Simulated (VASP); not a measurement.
# HfW2 (Fd-3m) in VASP: settings compared

HfW2 is run at these levels: BLYP+D3(BJ), r2SCAN+D4, r2SCAN; tasks: single point, relaxation of cell and atoms.

All numbers are computed with VASP 6.6.1; they aren't measurements. Logs are shortened: lines on timing, memory, paths and dates and some standing lists are left out, and cuts for length are marked.

## 1. The cell of the first run

Symmetry: Fd-3m, No. 227, cubic system. Conventional cell: a = 7.543 Å, b = 7.543 Å, c = 7.543 Å, α = 90.00°, β = 90.00°, γ = 90.00°. Hf (site symmetry -43m) has 12 W at 3.13 Å and 4 Hf at 3.27 Å within 4.1 Å. W (site symmetry -3m) has 6 W at 2.67 Å and 6 Hf at 3.13 Å within 3.5 Å.

## 2. Single point, BLYP+D3(BJ)

INCAR

```
  AGGAC = 1.0
  AGGAX = 1.0
  ALDAC = 0.0
  ALDAX = 1.0
  ALGO = Normal
  EDIFF = 1E-6
  ENCUT = 520
  GGA = B5
  ISIF = 2
  ISMEAR = 1
  IVDW = 12
  LASPH = T
  LCHARG = T
  LELF = T
  LREAL = F
  LVHAR = T
  LWAVE = F
  NBANDS = 47
  NELM = 100
  PREC = Accurate
  SIGMA = 0.1
  VDW_A1 = 0.4298
  VDW_A2 = 4.2359
  VDW_S6 = 1.0
  VDW_S8 = 2.6996
```

KPOINTS

```
k-points
0
Gamma
  5 5 5
```

POSCAR

```
HfW2
1.0
    0.0000000000      3.7717316436      3.7717316436
    3.7717316436      0.0000000000      3.7717316436
    3.7717316436      3.7717316436      0.0000000000
Hf W
2 4
Direct
    0.0000000000      0.0000000000      0.0000000000
    0.2500000000      0.2500000000      0.2500000000
    0.6250000000      0.6250000000      0.6250000000
    0.1250000000      0.6250000000      0.6250000000
    0.6250000000      0.6250000000      0.1250000000
    0.6250000000      0.1250000000      0.6250000000
```

Potentials or basis: VASP PAW PBE potentials, release 64 (Hf_pv, W_sv).

Launch:

```
cat potpaw_PBE.64/Hf_pv/POTCAR potpaw_PBE.64/W_sv/POTCAR > POTCAR
mpirun -np 1 vasp_std > vasp.out
```

OUTCAR:

```text
EDIFF = 1E-6
   ENCUT = 520
   GGA = B5
   ISIF = 2
   ISMEAR = 1
   IVDW = 12
   LASPH = T
   LREAL = F
   NELM = 100
   PREC = Accurate
 IVDW          = 12

 ion  position               nearest neighbor table
   1  0.000  0.000  0.000-   3 3.13   5 3.13   6 3.13   3 3.13   4 3.13   5 3.13   3 3.13   4 3.13
                             6 3.13   4 3.13   6 3.13   5 3.13   2 3.27   2 3.27   2 3.27   2 3.27
   2  0.250  0.250  0.250-   4 3.13   6 3.13   3 3.13   4 3.13   6 3.13   3 3.13   4 3.13   5 3.13
                             3 3.13   5 3.13   6 3.13   5 3.13   1 3.27   1 3.27   1 3.27   1 3.27
   3  0.625  0.625  0.625-   4 2.67   5 2.67   6 2.67   5 2.67   6 2.67   4 2.67   1 3.13   2 3.13
                             1 3.13   2 3.13   1 3.13   2 3.13
   4  0.125  0.625  0.625-   3 2.67   5 2.67   6 2.67   3 2.67   5 2.67   6 2.67   2 3.13   1 3.13
                             1 3.13   2 3.13   2 3.13   1 3.13
   5  0.625  0.625  0.125-   3 2.67   3 2.67   4 2.67   6 2.67   6 2.67   4 2.67   1 3.13   2 3.13
                             1 3.13   2 3.13   1 3.13   2 3.13
   6  0.625  0.125  0.625-   3 2.67   5 2.67   3 2.67   4 2.67   5 2.67   4 2.67   2 3.13   1 3.13
                             2 3.13   2 3.13   1 3.13   1 3.13

  LATTYP: Found a face centered cubic cell.
 ALAT       =     7.5434632872

  Lattice vectors:

 A1 = (   0.0000000000,   3.7717316436,   3.7717316436)
 A2 = (   3.7717316436,   0.0000000000,   3.7717316436)
 A3 = (   3.7717316436,   3.7717316436,   0.0000000000)

Analysis of symmetry for initial positions (statically):
=====================================================================
 Subroutine PRICEL returns:
 Original cell was already a primitive cell.

 Routine SETGRP: Setting up the symmetry group for a
 face centered cubic supercell.

 Subroutine GETGRP returns: Found 48 space group operations
 (whereof 24 operations were pure point group operations)
 out of a pool of 48 trial point group operations.

The static configuration has the point symmetry T_d .
 The point group associated with its full space group is O_h .

Analysis of symmetry for dynamics (positions and initial velocities):
=====================================================================
 Subroutine PRICEL returns:
 Original cell was already a primitive cell.

 Routine SETGRP: Setting up the symmetry group for a
 face centered cubic supercell.

 Subroutine GETGRP returns: Found 48 space group operations
 (whereof 24 operations were pure point group operations)
 out of a pool of 48 trial point group operations.

The dynamic configuration has the point symmetry T_d .
 The point group associated with its full space group is O_h .

 Subroutine INISYM returns: Found 48 space group operations
[... 96 lines left out ...]
   ISIF   =      2    stress and relaxation
   ISYM   =      2    0-nonsym 1-usesym 2-fastsym
   POTIM  = 0.5000    time-step for ionic-motion
   TEBEG  =    0.0;   TEEND  =   0.0 temperature during run
   PSTRESS=    0.0 pullay stress
   NELECT =      76.0000    total number of electrons
   NUPDOWN=      -1.0000    fix difference up-down
   EMIN   =  10.00;   EMAX   =-10.00  energy-range for DOS
   EFERMI =   0.00;   METHOD = LEGACY
   ISMEAR =     1;   SIGMA  =   0.10  broadening in eV -4-tet -1-fermi 0-gaus
   EFERMI_NEDOS =   21; number of points for ismear=-14 and -15
   IALGO  =     38    algorithm
   IMIX   =      4    mixing-type and parameters
     AMIX     =   0.40;   BMIX     =  1.00
     AMIX_MAG =   1.60;   BMIX_MAG =  1.00
  volume/ion in A,a.u.               =      17.89       120.70
  Fermi-wavevector in a.u.,A,eV,Ry     =   1.459246  2.757576 28.972240  2.129400
  Thomas-Fermi vector in A             =   2.575836
   LORBIT       =      0    0 simple, 1 ext, 2 COOP (PROOUT), +10 PAW based schemes
   GGA     = B5    functional components
   LHFCALC =     F    Hartree Fock is set to
   AEXX    =    0.0000 exact exchange contribution
   IVDW    =    12    specifies the selected vdW correction
   LEPSILON=     F    determine dielectric tensor
   LRPA    =     F    only Hartree local field effects (RPA)
 non-spin polarized calculation
 Methfessel and Paxton  Order N= 1 SIGMA  =   0.10
  energy-cutoff  :      520.00
  volume of cell :      107.31
 maximum number of plane-waves:      2900
   NGX = 19   NGY = 19   NGZ = 19

 number of electron      75.9999992 magnetization

 Free energy of the ion-electron system (eV)
  ---------------------------------------------------
  ext. energy  EPLUGINS =         0.00000000
  ---------------------------------------------------
  free energy    TOTEN  =       -63.19401500 eV

  energy without entropy =      -63.19576763  energy(sigma->0) =      -63.19459921

 E-fermi :   8.7275     XC(G=0): -12.0853

 val. band max:        8.7130376998   @ k =   0.2000   0.0000   0.0000
 cond. band min:       8.8294869437   @ k =   0.4000   0.4000   0.0000
 fundamental gap:      0.1164492439
 Fermi energy:         8.7274962558

 k-point     1 :       0.0000    0.0000    0.0000
  band No.  band energies     occupation
      1     -64.2631      2.00000
      2     -64.0913      2.00000
      3     -64.0913      2.00000
      4     -64.0913      2.00000
      5     -29.9330      2.00000
      6     -29.1375      2.00000
[... 489 lines left out ...]
     46      12.2102      0.00000
     47      12.3282      0.00000

------------------------ aborting loop because EDIFF is reached ----------------------------------------

 Edisp (eV)   -8.84914

 E8    (eV) :    -7.0294

  FORCE on cell =-STRESS in cart. coord.  units (eV):
  Direction    XX          YY          ZZ          XY          YZ          ZX
  --------------------------------------------------------------------------------------
  -------------------------------------------------------------------------------------
  Total       0.71939     0.71939     0.71939     0.00000     0.00000    -0.00000
  in kB      10.74040    10.74040    10.74040     0.00000     0.00000    -0.00000
  external pressure =       10.74 kB  Pullay stress =        0.00 kB

 VOLUME and BASIS-vectors are now :
 -----------------------------------------------------------------------------
  energy-cutoff  :      520.00
  volume of cell :      107.31
      direct lattice vectors                 reciprocal lattice vectors
     0.000000000  3.771731644  3.771731644    -0.132565105  0.132565105  0.132565105
     3.771731644  0.000000000  3.771731644     0.132565105 -0.132565105  0.132565105
     3.771731644  3.771731644  0.000000000     0.132565105  0.132565105 -0.132565105

 POSITION                                       TOTAL-FORCE (eV/Angst)
 -----------------------------------------------------------------------------------
      0.00000      0.00000      0.00000        -0.000000     -0.000000     -0.000000
      1.88587      1.88587      1.88587         0.000000      0.000000      0.000000
      4.71466      4.71466      4.71466         0.000000      0.000000      0.000000
      4.71466      2.82880      2.82880         0.000000      0.000000      0.000000
      2.82880      2.82880      4.71466         0.000000      0.000000      0.000000
      2.82880      4.71466      2.82880         0.000000      0.000000      0.000000
 -----------------------------------------------------------------------------------
    total drift:                                0.000000      0.000000      0.000000

  FREE ENERGIE OF THE ION-ELECTRON SYSTEM (eV)
  ---------------------------------------------------
  free  energy   TOTEN  =       -72.0431508469 eV

  energy  without entropy=      -72.0449034758  energy(sigma->0) =      -72.04373506
```

Wall time 69 s (1 thread of Intel Xeon 6975P-C, shared host); peak memory 0.26 GiB.

What came out:

```yaml
Free_energy: -72.0432 eV
Pressure: 1.1 GPa
Band_gap_on_the_k_mesh: zero (bands 38 and 39 overlap by 1.49 eV)
Dispersion_energy_per_atom: -1.475 eV
```

Levels at points of the mesh, in eV from the Fermi level:
| k point | band 35 | band 36 | band 37 | band 38 | band 39 | band 40 | band 41 | band 42 |
| --- | --- | --- | --- | --- | --- | --- | --- | --- |
| (0.00, 0.00, 0.00) | 0.36 | 0.36 | 0.36 | 1.32 | 1.32 | 1.32 | 1.94 | 1.94 |

Caveat: the PAW data sets were made with another functional, which shifts forces and pressure a little; spin-orbit coupling is left out, which moves the levels of the heavy elements.

[end of part 1 of 2]
